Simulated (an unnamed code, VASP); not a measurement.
# EuO: VASP beside the unnamed code

One calculation is typed for both programs; each brings its own data sets and cutoff. How far apart do they land? The cell is taken from a series of VASP runs on this material, whose earlier steps may have relaxed, scaled or displaced it; both programs get it as it stands.

Calculated with the unnamed code; plane waves, with VASP 6.6.1 beside it; single point at PBE, DFT+U.

### Step 1. The starting structure

It takes space group Fm-3m (No. 225, cubic). The conventional cell has a = 5.144 Å, b = 5.144 Å, c = 5.144 Å, α = 90.00°, β = 90.00°, γ = 90.00°. Nearest to Eu lie 6 O at 2.57 Å. Nearest to O lie 6 Eu at 2.57 Å. Farther neighbours and most contacts between anions are not listed.

### Step 2. VASP: single point, PBE, DFT+U

A single point gives forces, pressure and levels at one fixed geometry, so differences don't come from the geometry; what else differs is listed under the comparison.

Lines of VASP's logs that name or quote its potential files are left out.

Input file INCAR:

```
SYSTEM = EuO
PREC = Accurate
ENCUT = 480
EDIFF = 1E-06
NELM = 150
ISMEAR = -1
SIGMA = 0.1
LREAL = .FALSE.
ALGO = Normal
GGA = PE
NBANDS = 31
ISPIN = 2
MAGMOM = 7 -7 0 0
LDAU = .TRUE.
LDAUTYPE = 2
LDAUL = 3 -1
LDAUU = 6 0
LDAUJ = 0 0
LDAUPRINT = 1
LASPH = .TRUE.
LMAXMIX = 6
AMIX = 0.2
BMIX = 1E-04
AMIX_MAG = 0.8
BMIX_MAG = 1E-04
LORBIT = 11
LWAVE = .FALSE.
LCHARG = .TRUE.
KPAR = 4
```

Input file POSCAR:

```
EuO
1.0
    0.0000000000      2.5719500000      2.5719500000
    5.1439000000      0.0000000000      5.1439000000
    5.1439000000      2.5719500000      2.5719500000
Eu O
2 2
Direct
    0.0000000000      0.0000000000      0.0000000000
    0.0000000000      0.5000000000      0.0000000000
    0.5000000000      0.0000000000      0.5000000000
    0.5000000000      0.5000000000      0.5000000000
```

Input file KPOINTS:

```
Automatic mesh
0
Gamma
10 5 10
0 0 0
```

Potentials, in the order of the species: Eu and O (PBE family, release 64).

Run with:

```sh
$ mpirun -np 4 vasp_std
```

Numbers of over 12 decimals in the logs are rounded to 6 here.

The program printed:

```text
[banner, memory and clock lines left out]
running    4 mpi-ranks, on    1 nodes
 distrk:  each k-point on    1 cores,    4 groups
 distr:  one band on    1 cores,    1 groups

 POSCAR found type information on POSCAR EuO
 POSCAR found :  2 types and       4 ions
 LDA part: xc-table for (Slater+PW92), standard interpolation
 POSCAR, INCAR and KPOINTS ok, starting setup
 FFT: planning ... GRIDC
 FFT: planning ... GRID_SOFT
 FFT: planning ... GRID
 WAVECAR not read
 entering main loop
       N       E                     dE             d eps       ncg     rms          rms(c)
DAV:   1     0.405342548454E+03    0.40534E+03   -0.16107E+04 10755   0.628E+03
DAV:   2     0.667389162403E+02   -0.33860E+03   -0.30024E+03 11541   0.546E+02
DAV:   3    -0.212775025528E+02   -0.88016E+02   -0.85659E+02 13694   0.330E+02
DAV:   4    -0.310560364013E+02   -0.97785E+01   -0.97050E+01 14987   0.986E+01
DAV:   5    -0.326731561608E+02   -0.16171E+01   -0.16129E+01 15416   0.343E+01    0.458E+01
DAV:   6    -0.422929752846E+02   -0.96198E+01   -0.10241E+01 14902   0.431E+01    0.339E+01
DAV:   7    -0.423484703916E+02   -0.55495E-01   -0.38289E+00 15120   0.259E+01    0.243E+01
DAV:   8    -0.422228248377E+02    0.12565E+00   -0.82864E-01 15232   0.201E+01    0.196E+01
DAV:   9    -0.421966685765E+02    0.26156E-01   -0.22045E-01 14049   0.981E+00    0.143E+01
DAV:  10    -0.422061908525E+02   -0.95223E-02   -0.19172E-01 13749   0.100E+01    0.924E+00
DAV:  11    -0.422121383882E+02   -0.59475E-02   -0.63105E-02 13102   0.478E+00    0.369E+00
DAV:  12    -0.422103337769E+02    0.18046E-02   -0.34318E-02 14006   0.427E+00    0.131E+00
DAV:  13    -0.422112413220E+02   -0.90755E-03   -0.11476E-02 11777   0.828E-01    0.511E-01
DAV:  14    -0.422115839561E+02   -0.34263E-03   -0.45436E-03 14578   0.700E-01    0.487E-01
DAV:  15    -0.422116742559E+02   -0.90300E-04   -0.93538E-04 12281   0.226E-01    0.460E-01
DAV:  16    -0.422117237828E+02   -0.49527E-04   -0.38226E-04 14654   0.185E-01    0.271E-01
DAV:  17    -0.422117313783E+02   -0.75955E-05   -0.81636E-05 13166   0.128E-01    0.868E-02
DAV:  18    -0.422117384570E+02   -0.70788E-05   -0.53280E-05 14891   0.111E-01    0.846E-02
DAV:  19    -0.422117407729E+02   -0.23159E-05   -0.24471E-05 10640   0.302E-02    0.733E-02
DAV:  20    -0.422117418022E+02   -0.10293E-05   -0.93895E-06  9918   0.336E-02    0.107E-01
DAV:  21    -0.422117415284E+02    0.27388E-06   -0.11003E-06  6251   0.250E-02
   1 F= -.42211742E+02 E0= -.42207804E+02  d E =-.787581E-02  mag=     0.0000
```

Parts of OUTCAR (step 2):

```text
ion  position               nearest neighbor table
   1  0.000  0.000  0.000-   3 2.57   4 2.57   4 2.57   3 2.57   4 2.57   4 2.57
   2  0.000  0.500  0.000-   3 2.57   4 2.57   3 2.57   4 2.57   3 2.57   3 2.57
   3  0.500  0.000  0.500-   1 2.57   2 2.57   2 2.57   1 2.57   2 2.57   2 2.57
   4  0.500  0.500  0.500-   1 2.57   2 2.57   1 2.57   2 2.57   1 2.57   1 2.57

  LATTYP: Found a simple tetragonal cell.
 ALAT       =     3.6372865717
 C/A-ratio  =     1.4142135624

 Subroutine GETGRP returns: Found 16 space group operations
 (whereof 16 operations were pure point group operations)

The static configuration has the point symmetry D_4h.

 Found     63 irreducible k-points:

   k-points           NKPTS =     63   k-points in BZ     NKDIM =     63   number of bands    NBANDS=     31

   dimension x,y,z NGX =    28 NGY =   54 NGZ =   48
   dimension x,y,z NGXF=    56 NGYF=  108 NGZF=   96

   ENCUT  =  480.0 eV  35.28 Ry    5.94 a.u.   6.50 13.00 11.25*2*pi/ulx,y,z

   NELECT =      46.0000    total number of electrons

 k-points in reciprocal lattice and weights: Automatic mesh
   0.00000000  0.00000000  0.00000000       0.002
   0.10000000  0.00000000  0.00000000       0.016
   0.20000000  0.00000000  0.00000000       0.016
   0.30000000  0.00000000  0.00000000       0.016
   0.40000000  0.00000000  0.00000000       0.016
   0.50000000  0.00000000  0.00000000       0.004
   0.00000000  0.20000000  0.00000000       0.008
   0.10000000  0.20000000  0.00000000       0.032
   0.20000000  0.20000000  0.00000000       0.016
[...]
-0.10000000  0.40000000  0.40000000       0.008
   0.50000000  0.00000000  0.50000000       0.002

atom =   1  type =  1  l = 3

 onsite density matrix

spin component  1

  0.9761 -0.0000 -0.0013 -0.0000  0.0000  0.0000 -0.0000
 -0.0000  0.9646 -0.0000  0.0000  0.0000  0.0000  0.0000
 -0.0013 -0.0000  0.9737  0.0000  0.0000  0.0000 -0.0000
 -0.0000  0.0000  0.0000  0.9739  0.0000 -0.0015  0.0000
  0.0000  0.0000  0.0000  0.0000  0.9764 -0.0000  0.0001
  0.0000  0.0000  0.0000 -0.0015 -0.0000  0.9759  0.0000
 -0.0000  0.0000 -0.0000  0.0000  0.0001  0.0000  0.9764

spin component  2

  0.0034 -0.0000  0.0016 -0.0000  0.0000 -0.0000 -0.0000
 -0.0000  0.0003  0.0000 -0.0000 -0.0000 -0.0000 -0.0000
  0.0016  0.0000  0.0026 -0.0000  0.0000 -0.0000 -0.0000
 -0.0000 -0.0000 -0.0000  0.0046 -0.0000 -0.0000 -0.0000
[...]
o =  0.0046  v =  0.0000 -0.0000  0.0000  1.0000 -0.0000 -0.0096  0.0000  0.0000  0.0000  0.0000  0.0000  0.0000  0.0000  0.0000      0.0000  0.0000  0.0000  0.0000  0.0000  0.0000  0.0000  0.0000  0.0000  0.0000  0.0000  0.0000  0.0000  0.0000
  o =  0.9646  v =  0.0000  0.0000  0.0000  0.0000  0.0000  0.0000  0.0000  0.0000 -1.0000 -0.0000  0.0000  0.0000  0.0000 -0.0000      0.0000  0.0000  0.0000  0.0000  0.0000  0.0000  0.0000  0.0000  0.0000  0.0000  0.0000  0.0000  0.0000  0.0000
  o =  0.9731  v =  0.0000  0.0000  0.0000  0.0000  0.0000  0.0000  0.0000 -0.4043  0.0000 -0.9146  0.0000  0.0000 -0.0000 -0.0000      0.0000  0.0000  0.0000  0.0000  0.0000  0.0000  0.0000  0.0000  0.0000  0.0000  0.0000  0.0000  0.0000  0.0000
  o =  0.9731  v =  0.0000  0.0000  0.0000  0.0000  0.0000  0.0000  0.0000  0.0000 -0.0000 -0.0000 -0.8797  0.0000 -0.4755  0.0000      0.0000  0.0000  0.0000  0.0000  0.0000  0.0000  0.0000  0.0000  0.0000  0.0000  0.0000  0.0000  0.0000  0.0000
  o =  0.9763  v =  0.0000  0.0000  0.0000  0.0000  0.0000  0.0000  0.0000  0.0000  0.0000  0.0000 -0.0000  0.6124  0.0000 -0.7906      0.0000  0.0000  0.0000  0.0000  0.0000  0.0000  0.0000  0.0000  0.0000  0.0000  0.0000  0.0000  0.0000  0.0000
  o =  0.9765  v =  0.0000  0.0000  0.0000  0.0000  0.0000  0.0000  0.0000  0.0000  0.0000  0.0000  0.0000 -0.7906 -0.0000 -0.6124      0.0000  0.0000  0.0000  0.0000  0.0000  0.0000  0.0000  0.0000  0.0000  0.0000  0.0000  0.0000  0.0000  0.0000
  o =  0.9767  v =  0.0000  0.0000  0.0000  0.0000  0.0000  0.0000  0.0000  0.0000  0.0000  0.0000  0.4755  0.0000 -0.8797  0.0000      0.0000  0.0000  0.0000  0.0000  0.0000  0.0000  0.0000  0.0000  0.0000  0.0000  0.0000  0.0000  0.0000  0.0000
  o =  0.9767  v =  0.0000  0.0000  0.0000  0.0000  0.0000  0.0000  0.0000 -0.9146 -0.0000  0.4043 -0.0000 -0.0000  0.0000  0.0000      0.0000  0.0000  0.0000  0.0000  0.0000  0.0000  0.0000  0.0000  0.0000  0.0000  0.0000  0.0000  0.0000  0.0000

 average (electrostatic) potential at core
       1 -36.7054       2 -36.7054       3 -71.3391       4 -71.3391

 E-fermi :   3.9857

 spin component 1
 k-point     1 :       0.0000    0.0000    0.0000
  band No.  band energies     occupation
    ...
     19       3.2167      0.99954
     20       3.2167      0.99954
     21       3.4180      0.99659
     22       3.5935      0.98057
     23       3.5935      0.98057
     24       4.0117      0.43530
     25       4.9378      0.00007
     26       7.0325      0.00000
     27       7.0325      0.00000
     28       7.1346      0.00000
    ...

 k-point     2 :       0.1000    0.0000    0.0000
  band No.  band energies     occupation
    ...
     19       3.1808      0.99968
     20       3.2061      0.99959
     21       3.3617      0.99805
     22       3.4447      0.99555
     23       3.5314      0.98946
     24       4.4251      0.01220
     25       5.4474      0.00000
     26       6.9775      0.00000
     27       7.2382      0.00000
     28       7.3175      0.00000
    ...

 k-point     3 :       0.2000    0.0000    0.0000
  band No.  band energies     occupation
    ...
     19       3.1203      0.99983
     20       3.1822      0.99968
     21       3.2609      0.99929
     22       3.2945      0.99901
     23       3.4022      0.99708
     24       5.3378      0.00000
     25       6.6023      0.00000
     26       6.9472      0.00000
     27       7.8069      0.00000
     28       7.8931      0.00000
    ...

 k-point     4 :       0.3000    0.0000    0.0000
  band No.  band energies     occupation
    ...
     19       3.0904      0.99987
     20       3.1573      0.99975
     21       3.1841      0.99967
     22       3.2177      0.99954
     23       3.2892      0.99906
     24       6.5028      0.00000
     25       7.0333      0.00000
     26       8.0523      0.00000
     27       8.5537      0.00000
     28       8.5838      0.00000
    ...

 k-point     5 :       0.4000    0.0000    0.0000
  band No.  band energies     occupation
    ...
     19       3.0860      0.99988
     20       3.1360      0.99980
     21       3.1382      0.99979
     22       3.2022      0.99960
     23       3.2245      0.99951
     24       7.2732      0.00000
     25       7.3487      0.00000
     26       8.8162      0.00000
     27       9.2359      0.00000
     28       9.3872      0.00000
    ...

 k-point     6 :       0.5000    0.0000    0.0000
  band No.  band energies     occupation
    ...
     19       3.0850      0.99988
     20       3.1218      0.99982
     21       3.1307      0.99981
     22       3.2021      0.99960
     23       3.2050      0.99959
     24       7.3739      0.00000
     25       7.5134      0.00000
     26       9.4174      0.00000
     27       9.6990      0.00000
     28       9.7199      0.00000
    ...

  Total        0.6529512      0.5348051      0.5348051      0.0000000      0.0000000     -0.0000000
  in kB       15.3724734     12.5909513     12.5909513      0.0000000      0.0000000     -0.0000000
  external PRESSURE =      13.5181253 kB  Pullay stress =       0.0000000 kB

  energy-cutoff  :      480.00
  volume of cell :       68.05
      direct lattice vectors                 reciprocal lattice vectors
     0.000000000  2.571950000  2.571950000    -0.194405023  0.194405023  0.194405023
     5.143900000  0.000000000  5.143900000     0.000000000 -0.194405023  0.194405023
     5.143900000  2.571950000  2.571950000     0.194405023  0.194405023 -0.194405023

 POSITION                                       TOTAL-FORCE (eV/Angst)
 -----------------------------------------------------------------------------------
      0.00000      0.00000      0.00000        -0.000000     -0.000000      0.000000
      2.57195      0.00000      2.57195         0.000000     -0.000000     -0.000000
      2.57195      2.57195      2.57195        -0.000000     -0.000000      0.000000
      5.14390      2.57195      5.14390         0.000000      0.000000     -0.000000
 -----------------------------------------------------------------------------------
    total drift:                                0.000000      0.000000      0.000000

  FREE ENERGIE OF THE ION-ELECTRON SYSTEM (eV)
  ---------------------------------------------------
  free  energy   TOTEN  =       -42.2117415284 eV

  energy  without entropy=      -42.2038657221  energy(sigma->0) =      -42.20780363

 total charge
# of ion       s       p       d       f       tot
--------------------------------------------------
    1        2.033   5.804   0.296   6.826  14.960
    2        2.033   5.804   0.296   6.826  14.960
    3        1.559   3.408   0.000   0.000   4.968
    4        1.559   3.408   0.000   0.000   4.968
--------------------------------------------------
tot          7.184  18.426   0.593  13.653  39.855

 magnetization (x)
# of ion       s       p       d       f       tot
--------------------------------------------------
    1       -0.015  -0.117   0.040   6.792   6.699
    2        0.015   0.117  -0.040  -6.792  -6.699
    3        0.002   0.030   0.000   0.000   0.032
    4       -0.002  -0.030   0.000   0.000  -0.032
--------------------------------------------------
tot          0.000   0.000   0.000   0.000   0.000

[... 1 further part left out ...]
```

The magnetic state follows from one typed start and may not be the lowest.

(Continued in part 2 of 2.)

[Lines on the potential files, build, host, timing and source positions are cut from VASP's logs without a mark.]

[Logs are printed without paths, hosts, clocks, repeated set-up lines and the standing remarks that a program may print on its own settings, such as how far it seeks lower states.]

[Hosts, paths, dates, database ids (printed as entryN), source tags and the programs' standing remarks are cut or masked in the printed files.]
